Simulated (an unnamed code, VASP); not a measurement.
# C (Diamond): VASP beside the unnamed code, part 2 of 2

One calculation is typed for both programs; each brings its own data sets. How far apart do they land? The structure shown is the end of the unnamed-code relaxation below.

VASP 6.6.1 and the unnamed code.

So far. Step 3 (VASP: single point, PBE, pair 1): The run ends at a pressure of 3.43 GPa.

### Step 6. VASP: single point, PBE, pair 2 (continued)

Level of this step: PBE; plane waves and PAW (C) (VASP).

Numbers of over 12 decimals in the logs are rounded to 6 here.

Parts of OUTCAR (step 6):

```text
  Total        0.0009935      0.0009935      1.4535623      0.0000000      0.0000000     -0.0000000
  in kB        0.1419235      0.1419235    207.6535367      0.0000000      0.0000000     -0.0000000
  external PRESSURE =      69.3124613 kB  Pullay stress =       0.0000000 kB

 POSITION                                       TOTAL-FORCE (eV/Angst)
 -----------------------------------------------------------------------------------
      1.79001      1.79001      1.75010        -0.000000     -0.000000      0.000000
      2.68502      2.68502      2.62515         0.000000      0.000000     -0.000000
 -----------------------------------------------------------------------------------
    total drift:                                0.000000     -0.000000      0.000000

  FREE ENERGIE OF THE ION-ELECTRON SYSTEM (eV)
  ---------------------------------------------------
  free  energy   TOTEN  =       -18.1750011428 eV

  energy  without entropy=      -18.1750011428  energy(sigma->0) =      -18.17500114

[... 1 part as in an earlier step ...]

[... 2 further parts left out ...]
[key lines of the parts left out:]
E-fermi :  11.9216
```

The run ends at a pressure of 6.93 GPa.

### Step 7. Side by side

The two programs side by side:

```
              quantity  unnamed  VASP  difference
        pressure (GPa)    6.91   6.93       -0.02
gap on the k mesh (eV)   3.614  3.608      +0.006
```

A gap on the mesh is an upper bound, since the band edges may lie between its points.

### Step 8. The unnamed code: relaxation, PBE

This run makes the geometry at which the two programs are then compared. The cell compared in this pair holds 11.13 Å³, against 11.22 Å³ for the pair before.

The structure compared here is the end of the unnamed-code relaxation.

File input.yaml:

```yaml
crystal:
  lattice:
    - [0.0, 1.79001321, 1.7322401323]
    - [1.79001321, 0.0, 1.7322401323]
    - [1.79001321, 1.79001321, 0.0]
  atoms:
    - { symbol: C, position: [0.5, 0.5, 0.5] }
    - { symbol: C, position: [0.75, 0.75, 0.75] }
  conventional_axes: [[-1, 1, 1], [1, -1, 1], [1, 1, -1]]
kpoints:
  mp_grid: { grid: [12, 12, 12] }
hamiltonian:
  xc: pbe
  pseudopotentials: { kind: paw, paw: { folder: soft_1 } }
scf:
  occupations: { method: fixed }
output:
  forces: true
  stress: true
  eigenvalues: true
relax:
  adjacent_minimum: "off"
  f_tol: 0.001
  max_steps: 60
  cell: { stress_tol: 0.01, fix: [c, angles] }
```

The run is started by

```
> dft run input.yaml --threads 4 --pin off --max-ram 10240MiB --backend cpu --events-out ev --progress --plain --runs-dir out
```

The program printed:

```text
[...]
Crystal: 2 atoms, lattice volume = 11.101 Å³
Basis set: ecut = 420 eV, 213 PW (Γ), exchange–correlation on 36×36×36 points (8 copies of the dense FFT grid, shifted against one another)
Bands: 8, of which v1, the nominal top of the filled ones, is band 4 counted from 1 (3 counted from 0)
Symmetry: 16 space group operations
[...]
k-points: 163 of 1728
[...]
P = ⅓ Tr σ = 10.4268 GPa (104.268 kbar)
--- Band table (eV; the first three rows and the last of 163) ---
[...]
--- Relaxed structure (4 steps of the walk, 4 accepted, 2 SCFs on fresh bases) ---
[...]
cell:  # Å, volume = 11.1309 Å³
    - [0.0, 1.792445, 1.7322401323]
    - [1.792445, 0, 1.7322401323]
    - [1.792445, 1.792445, 0]
  atoms:
    - { symbol: C, position: [0.5, 0.5, 0.5] }
    - { symbol: C, position: [0.75, 0.75, 0.75] }
[key lines of the parts left out:]
SCF converged after 4 iterations
Free energy (F): -501.581416 eV
Fermi energy:    14.029978 eV
```

Wall time 7.4 s (4 threads of Intel Xeon at 2.50GHz (Skylake/Cascade Lake), shared host); peak memory 0.31 GiB.

### Step 9. VASP: single point, PBE, pair 3

The same cell, functional and mesh now go to VASP, with its own data sets.

File INCAR:

```
SYSTEM = C
PREC = Accurate
ENCUT = 600
EDIFF = 1E-06
NELM = 120
ISMEAR = 0
SIGMA = 0.01
LREAL = .FALSE.
ALGO = Normal
GGA = PE
NBANDS = 10
LORBIT = 11
LWAVE = .FALSE.
LCHARG = .FALSE.
ISIF = 2
LASPH = .TRUE.
GGA_COMPAT = .FALSE.
EFERMI = MIDGAP
```

File POSCAR:

```
C
1.0
    0.0000000000      1.7924446676      1.7322401323
    1.7924446676      0.0000000000      1.7322401323
    1.7924446676      1.7924446676      0.0000000000
C
2
Direct
    0.5000000000      0.5000000000      0.5000000000
    0.7500000000      0.7500000000      0.7500000000
```

File KPOINTS:

```
Automatic mesh
0
Gamma
12 12 12
0 0 0
```

PAW data sets: C (PBE family, release 64).

The run is started by

```
> mpirun -np 1 vasp_std
```

The program printed:

```text
[... set-up lines as in an earlier step ...]
 entering main loop
       N       E                     dE             d eps       ncg     rms          rms(c)
DAV:   1     0.368556125373E+01    0.36856E+01   -0.53246E+03  3366   0.865E+02
DAV:   2    -0.184126467658E+02   -0.22098E+02   -0.21417E+02  4438   0.140E+02
DAV:   3    -0.188282644741E+02   -0.41562E+00   -0.41470E+00  3888   0.155E+01
DAV:   4    -0.188290541462E+02   -0.78967E-03   -0.78964E-03  3576   0.794E-01
[...]
DAV:   9    -0.181559797243E+02   -0.31332E-04   -0.63965E-05  3938   0.685E-02    0.237E-02
DAV:  10    -0.181559999526E+02   -0.20228E-04   -0.15392E-05  3460   0.381E-02    0.493E-03
DAV:  11    -0.181559999824E+02   -0.29768E-07   -0.18993E-07  2766   0.441E-03
   1 F= -.18156000E+02 E0= -.18156000E+02  d E =0.000000E+00
```

Hardware: 1 MPI rank of AMD EPYC 7R43 (Zen 3), shared host.

From OUTCAR (step 9):

```text
  Total        0.0022035      0.0022035      2.1760657      0.0000000      0.0000000      0.0000000
  in kB        0.3171743      0.3171743    313.2225229      0.0000000      0.0000000      0.0000000
  external PRESSURE =     104.6189572 kB  Pullay stress =       0.0000000 kB

 POSITION                                       TOTAL-FORCE (eV/Angst)
 -----------------------------------------------------------------------------------
      1.79244      1.79244      1.73224        -0.000000     -0.000000     -0.000000
      2.68867      2.68867      2.59836         0.000000      0.000000      0.000000
 -----------------------------------------------------------------------------------
    total drift:                                0.000000     -0.000000      0.000000

  FREE ENERGIE OF THE ION-ELECTRON SYSTEM (eV)
  ---------------------------------------------------
  free  energy   TOTEN  =       -18.1559999824 eV

  energy  without entropy=      -18.1559999824  energy(sigma->0) =      -18.15599998

[... 1 part as in an earlier step ...]

[... 2 further parts left out ...]
[key lines of the parts left out:]
E-fermi :  12.0072
```

The run ends at a pressure of 10.46 GPa.

### Step 10. Comparison

The two programs side by side:

```
              quantity  unnamed  VASP  difference
        pressure (GPa)   10.43  10.46       -0.04
gap on the k mesh (eV)   3.339  3.332      +0.006
```

A gap on the mesh is an upper bound, since the band edges may lie between its points.

### Step 11. What came out

```
difference in gap on the k mesh (single point, PBE, pair 1) : 0.0072 eV
difference in gap on the k mesh (single point, PBE, pair 2) : 0.0058 eV
difference in gap on the k mesh (single point, PBE, pair 3) : 0.0064 eV
```

What this shows: The difference in gap on the k mesh is 0.0072 eV (single point, PBE, pair 1), within the 0.08 eV picked in this series as the mark of a large difference. 5 further pairs of this series are not shown here. How closely two codes agree says nothing of how well the functional describes the real material.

[Lines on the potential files, build, host, timing and source positions are cut from VASP's logs without a mark.]

[Logs are printed without paths, hosts, clocks, repeated set-up lines and the standing remarks that a program may print on its own settings, such as how far it seeks lower states.]

[Hosts, paths, dates, database ids (printed as entryN), source tags and the programs' standing remarks are cut or masked in the printed files.]

[VASP runs that did not converge can be left out without a line of their own.]
